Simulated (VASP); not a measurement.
# BN, excitations by TDDFT: which settings are enough?

BN, P6_3mc (no. 186), 4 atoms in the cell. PBE, TDDFT by the Casida equation; PAW potentials N_GW, B_GW (PBE set). VASP 6.6.1.

Wanted: first bright excitation within 0.05 eV; spectrum broadened by 0.3 eV (imaginary part of ε) within 12 %.

Kernel: local xc kernel.

POSCAR:
```
BN
1.0
    2.5539396017      0.0000000000      0.0000000000
   -1.2769698009      2.2117765748      0.0000000000
    0.0000000000      0.0000000000      4.2268550000
N B
2 2
Direct
    0.3333333333      0.6666666667      0.1252760000
    0.6666666667      0.3333333333      0.6252760000
    0.3333333333      0.6666666667      0.4997240000
    0.6666666667      0.3333333333      0.9997240000
```

The series start from Conduction bands in the pairs: 8; Valence bands in the pairs: 3; Largest pair energy, which also ends the spectrum (eV): 25; Cutoff of the response function (eV): 150; Grid for exchange-like terms: Normal; k mesh: 6 × 6 × 4. Each series keeps the choices made before it, and each single choice may use up half of a tolerance. Times cover all steps of a run.

## Conduction bands in the pairs

| Conduction bands in the pairs | First bright excitation (eV) | Spectrum broadened by 0.3 eV (imaginary part of ε), largest deviation against the largest value | Time (s) |
|---|---|---|---|
| 2 | 8.250 | 39 % | 9.2 |
| 4 | 8.250 | 13 % | 14 |
| 8 | 8.250 | 1.6 % | 32 |
| 16 (reference) | 8.250 | 0 % | 52 |

Chosen: 8, the loosest value from which every tighter one stays within half of the tolerance.

## Valence bands in the pairs

| Valence bands in the pairs | First bright excitation (eV) | Spectrum broadened by 0.3 eV (imaginary part of ε), largest deviation against the largest value | Time (s) |
|---|---|---|---|
| 1 | 8.250 | 58 % | 11 |
| 2 | 8.250 | 33 % | 17 |
| 3 | 8.250 | 12 % | 32 |
| 4 | 8.250 | 6.2 % | 48 |
| 6 (reference) | 8.250 | 0 % | 102 |

Chosen: 6; the next looser run is off by more than half of the tolerance, so convergence isn't shown beyond this value.

## Largest pair energy, which also ends the spectrum (eV)

| Largest pair energy, which also ends the spectrum (eV) | First bright excitation (eV) | Spectrum broadened by 0.3 eV (imaginary part of ε), largest deviation against the largest value | Time (s) |
|---|---|---|---|
| 9 | 8.250 | 100 % | 6.5 |
| 13 | 8.250 | 52 % | 26 |
| 18 | 8.250 | 12 % | 51 |
| 25 (reference) | 8.250 | 0 % | 102 |

Chosen: 25; the next looser run is off by more than half of the tolerance, so convergence isn't shown beyond this value.

## Cutoff of the response function (eV)

| Cutoff of the response function (eV) | First bright excitation (eV) | Spectrum broadened by 0.3 eV (imaginary part of ε), largest deviation against the largest value | Time (s) |
|---|---|---|---|
| 40 | 8.249 | 1.5 % | 113 |
| 80 | 8.249 | 1.6 % | 112 |
| 150 (reference) | 8.250 | 0 % | 102 |

Chosen: 40.

## Grid for exchange-like terms

| Grid for exchange-like terms | First bright excitation (eV) | Spectrum broadened by 0.3 eV (imaginary part of ε), largest deviation against the largest value | Time (s) |
|---|---|---|---|
| Normal | 8.249 | 0 % | 113 |
| Fast | 8.249 | 0.02 % | 100 |

Chosen: Normal; no other choice that stays within half of the tolerance saves 30 % of the time.

## k mesh

| k mesh | First bright excitation (eV) | Spectrum broadened by 0.3 eV (imaginary part of ε), largest deviation against the largest value | Time (s) |
|---|---|---|---|
| 4 × 4 × 2 | 8.331 | 59 % | 5.4 |
| 6 × 6 × 4 | 8.249 | 20 % | 113 |
| 8 × 8 × 4 (reference) | 8.219 | 0 % | 611 |

Chosen: 8 × 8 × 4; the next looser run is off by more than half of the tolerance, so convergence isn't shown beyond this value.

## All choices together

| Input | First bright excitation (eV) | Spectrum broadened by 0.3 eV (imaginary part of ε), largest deviation against the largest value | Time (s) |
|---|---|---|---|
| default band counts on the coarsest mesh (naive) | 8.331 | 59 % | 8.3 |
| chosen settings | 8.219 | 2.4 % | 611 |
| reference settings throughout | 8.219 | 0 % | 1007 |

The chosen settings stay within the tolerance of the reference run, but the reference itself isn't shown to be converged in: Valence bands in the pairs, Largest pair energy, which also ends the spectrum (eV), k mesh.

## The input

INCAR.step1:
```
SYSTEM = BN
PREC = Accurate ; ENCUT = 420
ISMEAR = 0 ; SIGMA = 0.02
EDIFF = 1E-7 ; LASPH = .TRUE.
KPAR = 4 ; LWAVE = .TRUE.
LCHARG = .FALSE. ; LOPTICS = .TRUE.
ALGO = Normal ; NBANDS = 28
NEDOS = 2000 ; CSHIFT = 0.1
GGA = PE
```

INCAR.step2:
```
SYSTEM = BN
PREC = Accurate ; ENCUT = 420
ISMEAR = 0 ; SIGMA = 0.02
EDIFF = 1E-7 ; LASPH = .TRUE.
KPAR = 4 ; LWAVE = .FALSE.
LCHARG = .FALSE. ; ALGO = TDHF
NBANDS = 28 ; NBANDSO = 6
NBANDSV = 8 ; IBSE = 2
NBSEEIG = 4 ; LHARTREE = .TRUE.
LADDER = .FALSE. ; LFXC = .TRUE.
ENCUTGW = 40 ; GGA = PE
PRECFOCK = Normal ; ANTIRES = 0
OMEGAMAX = 25 ; CSHIFT = 0.15
NOMEGA = 1000 ; ISTART = 1
```

KPOINTS:
```
Automatic mesh
0
Gamma
  8 8 4
  0 0 0
```

Commands (each step's output is kept before the next begins):
```
cat potpaw_PBE.64/N_GW/POTCAR potpaw_PBE.64/B_GW/POTCAR > POTCAR
cp INCAR.step1 INCAR
mpirun -np 4 vasp_std > vasp.out
cp INCAR.step2 INCAR
mpirun -np 4 vasp_std > vasp.out
```

Limits: The 8×8×4 mesh is coarse for a spectrum: peaks stand apart that a denser mesh merges; the pairs hold 6 valence and 8 conduction bands, and what lies beyond is missing from ε; ε and the spectrum are means over the tensor's diagonal, which can differ by direction here.

The chosen input took VASP 6.6.1 611 s on 4 cores (Intel Xeon Platinum 8124M @ 3.00GHz (Skylake/Cascade Lake)), a shared host.

## An input that fails: more empty bands than computed

VASP's message: The number of conduction bands in the BSE kernel exeeds NBANDS.Reduce NBANDSV or redo the preceeding steps with larger NBANDS.

Changes against the starting input:
```
(step 2)
- NBANDSV = 8
+ NBANDSV = 400
```
